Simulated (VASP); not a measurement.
# HfBe5 (P6/mmm) in VASP: notebook

Runs on HfBe5. Level: PBEsol. Tasks: single point.

Everything below comes from runs of VASP 6.6.1. Logs are shortened: lines on timing, memory, paths and dates and some standing lists are left out, and cuts for length are marked.

## (1) Starting point

Symmetry: P6/mmm, No. 191, hexagonal system. Conventional cell: a = 4.519 Å, b = 4.519 Å, c = 3.440 Å, α = 90.00°, β = 90.00°, γ = 120.00°. Around Hf (site symmetry 6/mmm) lie 18 Be at 2.61 to 2.84 Å. Be (site symmetry -6m2) is surrounded by 6 Be at 2.16 Å. Around Be (site symmetry mmm) lie 8 Be at 2.16 to 2.26 Å.

The cell comes from a database or a generator and needn't be the stable form of this composition.

## (2) Single point, PBEsol

File INCAR:

```
SYSTEM = HfBe5
PREC = Accurate ; ENCUT = 520
EDIFF = 1E-6 ; ISMEAR = -1
SIGMA = 0.05 ; LREAL = .False.
LASPH = .True. ; NELM = 60
ALGO = Normal ; ISIF = 2
LWAVE = .False. ; LCHARG = .False.
GGA = PS ; NBANDS = 19
```

File KPOINTS:

```
Automatic mesh
0
Gamma
  6 6 7
  0 0 0
```

File POSCAR:

```
HfBe5
1.0
    4.5194023400      0.0000000000      0.0000000000
   -2.2597011700      3.9139172400      0.0000000000
    0.0000000000      0.0000000000      3.4396904300
Hf Be
1 5
Direct
    0.0000000000      0.0000000000      0.0000000000
    0.3333333302      0.6666666692      0.0000000000
    0.6666666698      0.3333333308      0.0000000000
    0.5000000000      0.0000000000      0.5000000015
    0.5000000011      0.5000000000      0.5000000015
   -0.0000000011      0.5000000000      0.5000000015
```

Potentials or basis: VASP PAW PBE potentials, release 64 (Hf_pv, Be).

Launch:

```bash
> cat potpaw_PBE.64/Hf_pv/POTCAR potpaw_PBE.64/Be/POTCAR > POTCAR
> mpirun -np 1 vasp_std > vasp.out
```

OUTCAR:

```text
SYSTEM = HfBe5
   PREC = Accurate
   ENCUT = 520
   EDIFF = 1E-6
   ISMEAR = -1
   LREAL = .False.
   LASPH = .True.
   NELM = 60
   ISIF = 2
   GGA = PS

 ion  position               nearest neighbor table
   1  0.000  0.000  0.000-   2 2.61   3 2.61   2 2.61   3 2.61   3 2.61   2 2.61   6 2.84   5 2.84
                             4 2.84   4 2.84   6 2.84   5 2.84   6 2.84   5 2.84   4 2.84   4 2.84
   2  0.333  0.667  0.000-   4 2.16   6 2.16   4 2.16   6 2.16   5 2.16   5 2.16   1 2.61   1 2.61
                             1 2.61
   3  0.667  0.333  0.000-   6 2.16   4 2.16   6 2.16   4 2.16   5 2.16   5 2.16   1 2.61   1 2.61
                             1 2.61
   4  0.500  0.000  0.500-   2 2.16   3 2.16   2 2.16   3 2.16   5 2.26   6 2.26   5 2.26   6 2.26
                             1 2.84   1 2.84   1 2.84   1 2.84
   5  0.500  0.500  0.500-   3 2.16   2 2.16   3 2.16   2 2.16   6 2.26   4 2.26   4 2.26   6 2.26
                             1 2.84   1 2.84   1 2.84   1 2.84
   6  1.000  0.500  0.500-   3 2.16   2 2.16   3 2.16   2 2.16   5 2.26   4 2.26   4 2.26   5 2.26
                             1 2.84   1 2.84   1 2.84   1 2.84

  LATTYP: Found a hexagonal cell.
 ALAT       =     4.5194023400
 C/A-ratio  =     0.7610940941

  Lattice vectors:

 A1 = (   4.5194023400,   0.0000000000,   0.0000000000)
 A2 = (  -2.2597011700,   3.9139172400,   0.0000000000)
 A3 = (   0.0000000000,   0.0000000000,   3.4396904300)

Analysis of symmetry for initial positions (statically):
=====================================================================
 Subroutine PRICEL returns:
 Original cell was already a primitive cell.

 Routine SETGRP: Setting up the symmetry group for a
 hexagonal supercell.

 Subroutine GETGRP returns: Found 24 space group operations
 (whereof 24 operations were pure point group operations)
 out of a pool of 24 trial point group operations.

The static configuration has the point symmetry D_6h.

Analysis of symmetry for dynamics (positions and initial velocities):
=====================================================================
 Subroutine PRICEL returns:
 Original cell was already a primitive cell.

 Routine SETGRP: Setting up the symmetry group for a
 hexagonal supercell.

 Subroutine GETGRP returns: Found 24 space group operations
 (whereof 24 operations were pure point group operations)
 out of a pool of 24 trial point group operations.

The dynamic configuration has the point symmetry D_6h.

 Subroutine INISYM returns: Found 24 space group operations
 (whereof 24 operations are pure point group operations),
 and found     1 'primitive' translations

----------------------------------------------------------------------------------------

                                     Primitive cell

  volume of cell :      60.8432

  direct lattice vectors                    reciprocal lattice vectors
     4.519402340  0.000000000  0.000000000     0.221268195  0.127749252  0.000000000
    -2.259701170  3.913917240  0.000000000     0.000000000  0.255498504  0.000000000
     0.000000000  0.000000000  3.439690430     0.000000000  0.000000000  0.290723837

  length of vectors
     4.519402340  4.519402343  3.439690430     0.255498504  0.255498504  0.290723837

  position of ions in fractional coordinates (direct lattice)
     0.000000000  0.000000000  0.000000000
     0.333333330  0.666666669  0.000000000
     0.666666670  0.333333331  0.000000000
     0.500000000  0.000000000  0.500000001
     0.500000001  0.500000000  0.500000001
     0.999999999  0.500000000  0.500000001

  ion indices of the primitive-cell ions
   primitive index   ion index
                 1           1
                 2           2
                 3           3
                 4           4
                 5           5
                 6           6

----------------------------------------------------------------------------------------

 KPOINTS: Automatic mesh

Automatic generation of k-mesh.
 Grid dimensions read from file:
 generate k-points for:    6    6    7

 Generating k-lattice:

  Cartesian coordinates                     Fractional coordinates (reciprocal lattice)
     0.036878033  0.021291542  0.000000000     0.166666667 -0.000000000  0.000000000
     0.000000000  0.042583084  0.000000000     0.000000000  0.166666667  0.000000000
     0.000000000  0.000000000  0.041531977     0.000000000  0.000000000  0.142857143

  Length of vectors
     0.042583084  0.042583084  0.041531977

  Shift w.r.t. Gamma in fractional coordinates (k-lattice)
     0.000000000  0.000000000  0.000000000

 Subroutine IBZKPT returns following result:
 ===========================================

 Found     28 irreducible k-points:

 Following reciprocal coordinates:
            Coordinates               Weight
  0.000000  0.000000  0.000000      1.000000
  0.166667  0.000000  0.000000      6.000000
  0.333333 -0.000000  0.000000      6.000000
[... 68 lines left out ...]
  ext. energy  EPLUGINS =         0.00000000
  ---------------------------------------------------
  free energy    TOTEN  =       -31.88930076 eV

  energy without entropy =      -31.88206537  energy(sigma->0) =      -31.88568307

 E-fermi :   5.5687     XC(G=0): -10.9664

 val. band max:        5.5614935996   @ k =   0.3333   0.3333   0.2857
 cond. band min:       5.5697893488   @ k =   0.5000   0.0000   0.0000
 fundamental gap:      0.0082957491
 Fermi energy:         5.5686530285

 k-point     1 :       0.0000    0.0000    0.0000
  band No.  band energies     occupation
      1     -24.6418      2.00000
      2     -24.6418      2.00000
      3     -24.4192      2.00000
      4      -3.9279      2.00000
      5       2.1323      2.00000
      6       2.1512      2.00000
[... 11 lines left out ...]
     18      13.1591      0.00000
     19      13.1591      0.00000

 k-point     2 :       0.1667    0.0000    0.0000
  band No.  band energies     occupation
      1     -24.6462      2.00000
      2     -24.6432      2.00000
      3     -24.4187      2.00000
      4      -3.6666      2.00000
      5       0.7210      2.00000
      6       2.2464      2.00000
[... 11 lines left out ...]
     18      12.8577      0.00000
     19      14.0590      0.00000

 k-point     3 :       0.3333   -0.0000    0.0000
  band No.  band energies     occupation
      1     -24.6550      2.00000
      2     -24.6461      2.00000
      3     -24.4176      2.00000
      4      -2.9194      2.00000
      5      -0.5425      2.00000
      6       2.2197      2.00000
[... 11 lines left out ...]
     18      13.6785      0.00000
     19      13.9363      0.00000

 k-point     4 :       0.5000    0.0000    0.0000
  band No.  band energies     occupation
      1     -24.6594      2.00000
      2     -24.6475      2.00000
      3     -24.4171      2.00000
      4      -1.8823      2.00000
      5      -1.7240      2.00000
      6       1.7596      2.00000
[... 11 lines left out ...]
     18      14.2358      0.00000
     19      14.2431      0.00000

 k-point     5 :       0.1667    0.1667    0.0000
  band No.  band energies     occupation
      1     -24.6521      2.00000
      2     -24.6461      2.00000
      3     -24.4179      2.00000
      4      -3.1600      2.00000
      5      -0.0794      2.00000
      6       1.5302      2.00000
[... 11 lines left out ...]
     18      13.2691      0.00000
     19      13.6655      0.00000
[... 334 lines left out ...]
      2     -24.6415      2.00000
      3     -24.5368      2.00000
      4      -0.7846      2.00000
      5      -0.7846      2.00000
      6       0.6028      2.00000
[... 11 lines left out ...]
     18      12.9945      0.00000
     19      13.8297      0.00000

 k-point    22 :       0.0000    0.0000    0.4286
  band No.  band energies     occupation
      1     -24.6206      2.00000
      2     -24.6206      2.00000
      3     -24.6042      2.00000
      4      -2.0587      2.00000
      5      -0.5613      2.00000
      6       2.4061      2.00000
[... 11 lines left out ...]
     18      13.1720      0.00000
     19      13.1720      0.00000

 k-point    23 :       0.1667    0.0000    0.4286
  band No.  band energies     occupation
      1     -24.6251      2.00000
      2     -24.6221      2.00000
      3     -24.6037      2.00000
      4      -1.8220      2.00000
      5      -0.4421      2.00000
      6       1.8399      2.00000
[... 11 lines left out ...]
     18      13.5775      0.00000
     19      13.8036      0.00000

 k-point    24 :       0.3333   -0.0000    0.4286
  band No.  band energies     occupation
      1     -24.6341      2.00000
      2     -24.6251      2.00000
      3     -24.6028      2.00000
      4      -1.2186      2.00000
      5      -0.0775      2.00000
      6       1.0042      2.00000
[... 11 lines left out ...]
     18      13.7173      0.00000
     19      13.9114      0.00000

 [... further k-points ...]
[... 5 lines left out ...]
  --------------------------------------------------------------------------------------
  -------------------------------------------------------------------------------------
  Total       -0.7657008     -0.7657008     -0.6686895     -0.0000000      0.0000000      0.0000000
  in kB      -20.1631171    -20.1631171    -17.6085302     -0.0000000      0.0000000      0.0000000
  external PRESSURE =     -19.3115882 kB  Pullay stress =       0.0000000 kB

 VOLUME and BASIS-vectors are now :
 -----------------------------------------------------------------------------
  energy-cutoff  :      520.00
  volume of cell :       60.84
      direct lattice vectors                 reciprocal lattice vectors
     4.519402340  0.000000000  0.000000000     0.221268195  0.127749252  0.000000000
    -2.259701170  3.913917240  0.000000000     0.000000000  0.255498504  0.000000000
     0.000000000  0.000000000  3.439690430     0.000000000  0.000000000  0.290723837

 POSITION                                       TOTAL-FORCE (eV/Angst)
 -----------------------------------------------------------------------------------
      0.00000      0.00000      0.00000         0.000000      0.000000      0.000000
     -0.00000      2.60928      0.00000        -0.000000      0.000000      0.000000
      2.25970      1.30464      0.00000        -0.000000      0.000000      0.000000
      2.25970      0.00000      1.71985         0.000000      0.000000      0.000000
      1.12985      1.95696      1.71985         0.000000      0.000000      0.000000
      3.38955      1.95696      1.71985         0.000000      0.000000      0.000000
 -----------------------------------------------------------------------------------
    total drift:                                0.000000      0.000000      0.000000

  FREE ENERGIE OF THE ION-ELECTRON SYSTEM (eV)
  ---------------------------------------------------
  free  energy   TOTEN  =       -31.8893007649 eV

  energy  without entropy=      -31.8820653676  energy(sigma->0) =      -31.88568307
```

Run time: 27 s. Hardware: 1 thread of Intel Xeon 6975P-C (Granite Rapids), shared host; peak memory 0.19 GiB.

Results:

- Free energy: -31.8893 eV
- Pressure: -1.9 GPa
- Band gap on the k mesh: none (metal or under the smearing width)

Levels at points of the mesh, in eV from the Fermi level:
| k point | band 7 | band 8 | band 9 | band 10 | band 11 | band 12 | band 13 | band 14 |
| --- | --- | --- | --- | --- | --- | --- | --- | --- |
| (0.00, 0.00, 0.00) | -3.42 | -1.41 | -1.07 | -0.80 | -0.80 | 2.92 | 2.92 | 4.59 |
| (0.50, 0.00, 0.00) | -3.04 | -1.29 | -0.25 | 0.00 | 1.40 | 2.14 | 2.89 | 3.19 |

Caveat: the PAW data sets were made with another functional, which shifts forces and pressure a little.

## (3) Single point, PBEsol

File INCAR:

```
SYSTEM = HfBe5
ALGO     = Normal         ! electronic algorithm
EDIFF    = 1E-6           ! SCF threshold, eV
ENCUT    = 520            ! plane-wave cutoff, eV
GGA      = PS             ! functional
ISIF     = 2              ! what is computed and relaxed
ISMEAR   = -1             ! smearing method
LASPH    = .TRUE.         ! aspherical terms in the spheres
LCHARG   = .FALSE.        ! write CHGCAR
LREAL    = .FALSE.        ! projectors in reciprocal space
LWAVE    = .FALSE.        ! write WAVECAR
NBANDS   = 19             ! bands
NELM     = 100            ! most SCF steps
PREC     = Accurate       ! precision mode
SIGMA    = 0.05           ! smearing width, eV
```

File KPOINTS:

```
k-points
0
G
  6 6 7
  0 0 0
```

Changes to POSCAR since step 2:

```diff
@@ -13,2 +13,2 @@
     0.5000000011      0.5000000000      0.5000000015
-   -0.0000000011      0.5000000000      0.5000000015
+   -0.0025549861      0.4948900299      0.5000000015
```

Potentials or basis: VASP PAW PBE potentials, release 64 (Hf_pv, Be).

Launch:

```bash
> cat potpaw_PBE.64/Hf_pv/POTCAR potpaw_PBE.64/Be/POTCAR > POTCAR
> mpirun -np 1 vasp_std > vasp.out
```

Wall time 72 s (1 thread of Intel Xeon 6975P-C (Granite Rapids), shared host); peak memory 0.23 GiB.

The run converged. Its results:

```
Free energy            : -31.8879 eV
Pressure               : -1.9 GPa
Largest force          : 0.145 eV/Å
Band gap on the k mesh : none (metal or under the smearing width)
```

Forces on the atoms (eV/Å):
```
Hf  -0.006 -0.036  0.000
Be  -0.013 -0.024  0.000
Be  -0.013 -0.024  0.000
Be  -0.010 -0.036  0.000
Be  -0.001 -0.017  0.000
Be   0.043  0.138  0.000
```

Stress tensor (GPa, compression positive):
```
-2.01  0.00  0.00
 0.00 -2.00  0.00
 0.00  0.00 -1.76
```

Levels at points of the mesh, in eV from the Fermi level:
```
           k point  band 6  band 7  band 8  band 9  band 10  band 11  band 12  band 13  band 14  band 15
(0.00, 0.00, 0.00)   -3.42   -3.41   -1.41   -1.07    -0.80    -0.80     2.92     2.92     4.59     5.63
(0.50, 0.00, 0.00)   -3.81   -3.04   -1.29   -0.25     0.00     1.40     2.14     2.88     3.19     4.78
(0.00, 0.50, 0.00)   -3.81   -3.04   -1.29   -0.25     0.00     1.40     2.14     2.89     3.19     4.78
(0.50, 0.50, 0.00)   -3.81   -3.04   -1.29   -0.25     0.00     1.40     2.14     2.89     3.19     4.78
```

Caveat: the PAW data sets were made with another functional, which shifts forces and pressure a little. The run has no spin-orbit coupling, so splittings on Hf are missing.

## (4) Single point, PBEsol

File INCAR:

```
PREC = Accurate
ENCUT = 520
EDIFF = 1E-6
ISMEAR = -1
SIGMA = 0.05
LREAL = F
LASPH = T
NELM = 100
ALGO = Normal
ISIF = 2
LWAVE = F
LCHARG = T
GGA = PS
LELF = T
LVHAR = T
NBANDS = 19
```

File KPOINTS:

```
Automatic mesh
0
Gamma
  6 6 7
```

Changes to POSCAR since step 3:

```diff
@@ -13,2 +13,2 @@
     0.5000000011      0.5000000000      0.5000000015
-   -0.0025549861      0.4948900299      0.5000000015
+   -0.0012774936      0.4974450150      0.5000000015
```

Launch:

```bash
> cat potpaw_PBE.64/Hf_pv/POTCAR potpaw_PBE.64/Be/POTCAR > POTCAR
> mpirun -np 1 vasp_std > vasp.out
```

Wall time 81 s (1 thread of Intel Xeon 6975P-C (Granite Rapids), shared host); peak memory 0.23 GiB.

It converged, with:

- Free energy: -31.8890 eV
- Pressure: -1.9 GPa
- Largest force: 0.072 eV/Å
- Band gap on the k mesh: none (metal or under the smearing width)

Forces on the atoms (eV/Å):
```
Hf  -0.003 -0.018  0.000
Be  -0.007 -0.012  0.000
Be  -0.007 -0.012  0.000
Be  -0.005 -0.018  0.000
Be   0.000 -0.009  0.000
Be   0.022  0.069  0.000
```

Stress tensor (GPa, compression positive):
```
-2.02  0.00  0.00
 0.00 -2.01  0.00
 0.00  0.00 -1.76
```

Levels at points of the mesh, in eV from the Fermi level:
| k point | band 8 | band 9 | band 10 | band 11 | band 12 | band 13 |
| --- | --- | --- | --- | --- | --- | --- |
| (0.00, 0.00, 0.00) | -1.41 | -1.07 | -0.80 | -0.80 | 2.92 | 2.92 |
| (0.50, 0.00, 0.00) | -1.29 | -0.25 | 0.00 | 1.40 | 2.14 | 2.89 |
| (0.00, 0.50, 0.00) | -1.29 | -0.25 | 0.00 | 1.40 | 2.14 | 2.89 |
| (0.50, 0.50, 0.00) | -1.29 | -0.25 | 0.00 | 1.40 | 2.14 | 2.89 |

Caveat: the PAW data sets were made with another functional, which shifts forces and pressure a little.

## (5) Single point, PBEsol

File INCAR:

```
ALGO = Normal
EDIFF = 1E-6
ENCUT = 520
GGA = PS
ISIF = 2
ISMEAR = -1
LASPH = T
LCHARG = T
LELF = T
LREAL = F
LVHAR = T
LWAVE = F
NBANDS = 19
NELM = 100
PREC = Accurate
SIGMA = 0.05
```

File KPOINTS:

```
k-points
0
Gamma
  6 6 7
```

Changes to POSCAR since step 4:

```diff
@@ -13,2 +13,2 @@
     0.5000000011      0.5000000000      0.5000000015
-   -0.0012774936      0.4974450150      0.5000000015
+    0.0012774914      0.5025549850      0.5000000015
```

Launch:

```bash
> cat potpaw_PBE.64/Hf_pv/POTCAR potpaw_PBE.64/Be/POTCAR > POTCAR
> mpirun -np 1 vasp_std > vasp.out
```

It took 78 s on 1 thread of Intel Xeon 6975P-C (Granite Rapids), shared host; peak memory 0.23 GiB.

Results (log left out):

| Property | Result |
| --- | --- |
| Free energy | -31.8890 eV |
| Pressure | -1.9 GPa |
| Largest force | 0.072 eV/Å |
| Band gap on the k mesh | none (metal or under the smearing width) |

Forces in eV/Å, atoms in the order of the input:
```
Hf   0.003  0.018  0.000
Be   0.007  0.012  0.000
Be   0.007  0.012  0.000
Be   0.005  0.018  0.000
Be   0.000  0.009  0.000
Be  -0.022 -0.069  0.000
```

Stress tensor (GPa, compression positive):
```
-2.01  0.00  0.00
 0.00 -2.01  0.00
 0.00  0.00 -1.76
```

Levels at points of the mesh, in eV from the Fermi level:
```csv
k point,band 6,band 7,band 8,band 9,band 10,band 11,band 12,band 13,band 14,band 15
"(0.00, 0.00, 0.00)",-3.42,-3.41,-1.41,-1.07,-0.80,-0.80,2.92,2.92,4.59,5.63
"(0.50, 0.00, 0.00)",-3.81,-3.04,-1.29,-0.25,0.00,1.40,2.14,2.89,3.19,4.78
"(0.00, 0.50, 0.00)",-3.81,-3.04,-1.29,-0.25,0.00,1.40,2.14,2.89,3.19,4.78
"(0.50, 0.50, 0.00)",-3.81,-3.04,-1.29,-0.25,0.00,1.40,2.14,2.89,3.19,4.78
```

Caveat: the PAW data sets were made with another functional, which shifts forces and pressure a little.

## (6) Single point, PBEsol

File INCAR:

```
  ALGO = Normal
  EDIFF = 1E-7
  ENCUT = 520
  GGA = PS
  ISIF = 2
  ISMEAR = -1
  LASPH = T
  LCHARG = F
  LREAL = F
  LWAVE = F
  NBANDS = 19
  NELM = 80
  PREC = Accurate
  SIGMA = 0.05
```

KPOINTS is that of step 5.

Changes to POSCAR since step 5:

```diff
@@ -13,2 +13,2 @@
     0.5000000011      0.5000000000      0.5000000015
-    0.0012774914      0.5025549850      0.5000000015
+    0.0025549839      0.5051099701      0.5000000015
```

Potentials or basis: VASP PAW PBE potentials, release 64 (Hf_pv, Be).

Launch:

```bash
> cat potpaw_PBE.64/Hf_pv/POTCAR potpaw_PBE.64/Be/POTCAR > POTCAR
> mpirun -np 1 vasp_std > vasp.out
```

It took 86 s on 1 thread of Intel Xeon 6975P-C (Granite Rapids), shared host; peak memory 0.23 GiB.

It converged, with:

```
Free energy            : -31.8879 eV
Pressure               : -1.9 GPa
Largest force          : 0.144 eV/Å
Band gap on the k mesh : none (metal or under the smearing width)
```

Forces in eV/Å, atoms in the order of the input:
```
Hf   0.006  0.036  0.000
Be   0.013  0.024  0.000
Be   0.013  0.024  0.000
Be   0.010  0.036  0.000
Be   0.001  0.017  0.000
Be  -0.043 -0.138  0.000
```

Stress tensor (GPa, compression positive):
```
-2.02  0.00  0.00
 0.00 -2.01  0.00
 0.00  0.00 -1.77
```

Levels at points of the mesh, in eV from the Fermi level:
```
           k point  band 6  band 7  band 8  band 9  band 10  band 11  band 12  band 13  band 14  band 15
(0.00, 0.00, 0.00)   -3.42   -3.41   -1.41   -1.07    -0.80    -0.80     2.92     2.92     4.59     5.63
(0.50, 0.00, 0.00)   -3.81   -3.04   -1.29   -0.25     0.00     1.40     2.14     2.88     3.19     4.78
(0.00, 0.50, 0.00)   -3.81   -3.04   -1.29   -0.25     0.00     1.40     2.14     2.89     3.19     4.78
(0.50, 0.50, 0.00)   -3.81   -3.04   -1.29   -0.25     0.00     1.40     2.14     2.89     3.19     4.78
```

Caveat: the PAW data sets were made with another functional, which shifts forces and pressure a little.
